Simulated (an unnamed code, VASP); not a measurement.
# SiO2 in two plane-wave programs, part 2 of 2

Wanted: the spread between two codes on one cell, functional and k mesh.

VASP 6.6.1 and the unnamed code.

So far. Step 3 (VASP: single point, r2SCAN): The run ends at a pressure of 3.36 GPa, with forces up to 0.064 eV/Å. Step 6 (unnamed code: single point, r2SCAN with rVV10): The run ends at a pressure of 3.33 GPa, with forces up to 0.063 eV/Å.

### Step 7. VASP: single point, r2SCAN with rVV10

Level of this step: r2SCAN with rVV10; plane waves and PAW (Si, O) (VASP).

The same cell, functional, mesh and smearing now go to VASP, with its own data sets and cutoff.

Input file INCAR:

```
SYSTEM = SiO2
PREC = Accurate
ENCUT = 520
EDIFF = 1E-06
NELM = 100
ISMEAR = 0
SIGMA = 0.02
LREAL = .FALSE.
ALGO = Normal
METAGGA = R2SCAN
LUSE_VDW = .TRUE.
IVDW_NL = 2
BPARAM = 11.95
CPARAM = 0.0093
LASPH = .TRUE.
NBANDS = 44
LORBIT = 11
LWAVE = .FALSE.
LCHARG = .FALSE.
KPAR = 4
```

Input file POSCAR:

```
SiO2
1.0
    4.0491298893      0.0000000000      0.0000000000
    0.0000000000      5.0044419863      0.0000000000
    0.0000000000      0.0000000000      4.4682743063
Si O
4 8
Direct
    0.0000000000      0.1524972426      0.2500000000
    0.5000000000      0.3475027574      0.7500000000
    0.0000000000      0.8475027574      0.7500000000
    0.5000000000      0.6524972426      0.2500000000
    0.7317246511      0.6171251484      0.9194438344
    0.7682753489      0.8828748516      0.4194438344
    0.2317246511      0.8828748516      0.0805561656
    0.2682753489      0.6171251484      0.5805561656
    0.2682753489      0.3828748516      0.0805561656
    0.2317246511      0.1171251484      0.5805561656
    0.7682753489      0.1171251484      0.9194438344
    0.7317246511      0.3828748516      0.4194438344
```

Input file KPOINTS:

```
Automatic mesh
0
Gamma
6 5 6
0 0 0
```

Potentials, in the order of the species: Si and O (LDA family, release 64).

Started as:

```sh
$ mpirun -np 4 vasp_std
```

Numbers of over 12 decimals in the logs are rounded to 6 here.

What it wrote:

```text
[banner, memory and clock lines left out]
running    4 mpi-ranks, on    1 nodes
[...]
|                                                                             |
|               ----> ADVICE to this user running VASP <----                  |
|                                                                             |
|     You have switched on vdW-DFT.                                           |
|     This routine was written and supplied by Jiri Klimes. We recommend      |
|     that you carefully read and cite the following publications:            |
|       J. Klimes, D.R. Bowler, A. Michelides                                 |
|          J. Phys.: Cond Matt. 22 022201 (2010)                              |
|       J. Klimes, D.R. Bowler, A. Michelides                                 |
|          Phys. Rev. B. 83, 195131 (2011)                                    |
|     and references therein.                                                 |
|                                                                             |

[...]
Total rVV10 correction in eV:      1.3104340    69.6523496
DAV:  11    -0.347582890115E+03   -0.53883E-04   -0.12505E-04  5080   0.709E-02    0.144E-02
Total rVV10 correction in eV:      1.3105934    69.6523496
Total rVV10 correction in eV:      1.3105934    69.6523496
Total rVV10 correction in eV:      1.3105934    69.6523496
Total rVV10 correction in eV:      1.3105934    69.6523496
DAV:  12    -0.347582889708E+03    0.40607E-06   -0.18741E-05  5184   0.226E-02    0.742E-03
Total rVV10 correction in eV:      1.3105290    69.6523496
Total rVV10 correction in eV:      1.3105290    69.6523496
Total rVV10 correction in eV:      1.3105290    69.6523496
Total rVV10 correction in eV:      1.3105290    69.6523496
DAV:  13    -0.347582889185E+03    0.52353E-06   -0.37389E-06  4288   0.102E-02
Total rVV10 correction in eV:      1.3105393    69.6523496
Total rVV10 correction in eV:      1.3105393    69.6523496
Total rVV10 correction in eV:      1.3105393    69.6523496
Total rVV10 correction in eV:      1.3105393    69.6523496
Total rVV10 correction in eV:      1.3105385    69.6523496
Total rVV10 correction in eV:      1.3105385    69.6523496
Total rVV10 correction in eV:      1.3105385    69.6523496
Total rVV10 correction in eV:      1.3105385    69.6523496
   1 F= -.34758289E+03 E0= -.34758289E+03  d E =-.455307E-40
```

From OUTCAR (step 7):

```text
  Total        1.2677455      1.2513666      0.9803977      0.0000000      0.0000000     -0.0000000
  in kB       22.4329021     22.1430767     17.3482498      0.0000000      0.0000000     -0.0000000
  external PRESSURE =      20.6414095 kB  Pullay stress =       0.0000000 kB

 POSITION                                       TOTAL-FORCE (eV/Angst)
 -----------------------------------------------------------------------------------
      0.00000      0.76316      1.11707        -0.000000      0.003433      0.000000
      2.02456      1.73906      3.35121        -0.000000     -0.003433      0.000000
      0.00000      4.24128      3.35121        -0.000000     -0.003433      0.000000
      2.02456      3.26538      1.11707        -0.000000      0.003433      0.000000
      2.96285      3.08837      4.10833         0.026961      0.058785     -0.006363
      3.11085      4.41830      1.87419        -0.026961     -0.058785     -0.006363
      0.93828      4.41830      0.35995         0.026961     -0.058785      0.006363
      1.08628      3.08837      2.59408        -0.026961      0.058785      0.006363
      1.08628      1.91607      0.35995        -0.026961     -0.058785      0.006363
      0.93828      0.58615      2.59408         0.026961      0.058785      0.006363
      3.11085      0.58615      4.10833        -0.026961      0.058785     -0.006363
      2.96285      1.91607      1.87419         0.026961     -0.058785     -0.006363
 -----------------------------------------------------------------------------------
    total drift:                               -0.000000     -0.000000      0.000000

  FREE ENERGIE OF THE ION-ELECTRON SYSTEM (eV)
  ---------------------------------------------------
  free  energy   TOTEN  =      -347.5828891849 eV

  energy  without entropy=     -347.5828891849  energy(sigma->0) =     -347.58288918

[... 2 parts as in an earlier step ...]

[... 1 further part left out ...]
[key lines of the parts left out:]
E-fermi :   8.1658
```

The run ends at a pressure of 2.06 GPa, with forces up to 0.065 eV/Å.

### Step 8. Side by side

Both answers:

```
              quantity  unnamed  VASP  difference
        pressure (GPa)    3.33   2.06       +1.27
gap on the k mesh (eV)   6.978  6.956      +0.021
```

Forces on 10 of the 12 atoms, picked by the larger force of the two programs (eV/Å; atoms numbered as in POSCAR):

```
atom         unnamed x, y, z            VASP x, y, z
 Si2     0.000, 0.021, 0.000    0.000, -0.003, 0.000
 Si4    0.000, -0.021, 0.000     0.000, 0.003, 0.000
  O5    0.043, 0.046, -0.002    0.027, 0.059, -0.006
  O6  -0.043, -0.046, -0.002  -0.027, -0.059, -0.006
  O7    0.043, -0.046, 0.002    0.027, -0.059, 0.006
  O8    -0.043, 0.046, 0.002    -0.027, 0.059, 0.006
  O9   -0.043, -0.046, 0.002   -0.027, -0.059, 0.006
 O10     0.043, 0.046, 0.002     0.027, 0.059, 0.006
 O11   -0.043, 0.046, -0.002   -0.027, 0.059, -0.006
 O12   0.043, -0.046, -0.002   0.027, -0.059, -0.006
```

The forces differ by 13 meV/Å r.m.s., which is 41.8 % of the r.m.s. force of 0.03 eV/Å (both taken over all components). The unnamed code's pressure holds a Pulay correction of 0.13 GPa; VASP's holds none.

### Step 9. Further runs

The difference is large enough to ask for its cause, so further runs change the set-up of one program at a time, as the table lists.

```
                                        run  r.m.s. force difference (meV/Å)
                                   as above                               13
         cores kept as stored, as VASP does                               12
   unnamed's larger PAW set (cutoff 900 eV)                               12
norm-conserving potentials (cutoff 1290 eV)                              9.4
```

Wall times of the further runs, in the table's order: the unnamed code 9.4 s, the unnamed code 33 s and the unnamed code 29 s, on 4 threads of Arm Neoverse V1, shared host.

### Step 10. Outcome

```
r.m.s. force difference (single point, r2SCAN)            : 13 meV/Å
difference in pressure (single point, r2SCAN)             : 1.3 GPa
r.m.s. force difference (single point, r2SCAN with rVV10) : 13 meV/Å
difference in pressure (single point, r2SCAN with rVV10)  : 1.3 GPa
```

The difference in pressure is 1.3 GPa (single point, r2SCAN), beyond the 1 GPa picked in this series as the mark of a large difference. Also far apart in the single point, r2SCAN pair: the difference in pressure, 1.3 GPa. For single point, r2SCAN: no further run halves the r.m.s. force difference; only the unnamed code's side was varied, and the unnamed code's runs with other potentials lie closer to each other than to VASP, which for this quantity points to VASP's side; this was not tested here. Also far apart in the single point, r2SCAN with rVV10 pair: the difference in pressure, 1.3 GPa. For single point, r2SCAN with rVV10: no further run halves the r.m.s. force difference; only the unnamed code's side was varied, and the unnamed code's runs with other potentials lie closer to each other than to VASP, which for this quantity points to VASP's side; this was not tested here. 2 further runs on this material are not shown. How closely two codes agree says nothing of how well the functional describes the real material.

[Lines on the potential files, build, host, timing and source positions are cut from VASP's logs without a mark.]

[Logs are printed without paths, hosts, clocks, repeated set-up lines and the standing remarks that a program may print on its own settings, such as how far it seeks lower states.]

[Hosts, paths, dates, database ids (printed as entryN), source tags and the programs' standing remarks are cut or masked in the printed files.]
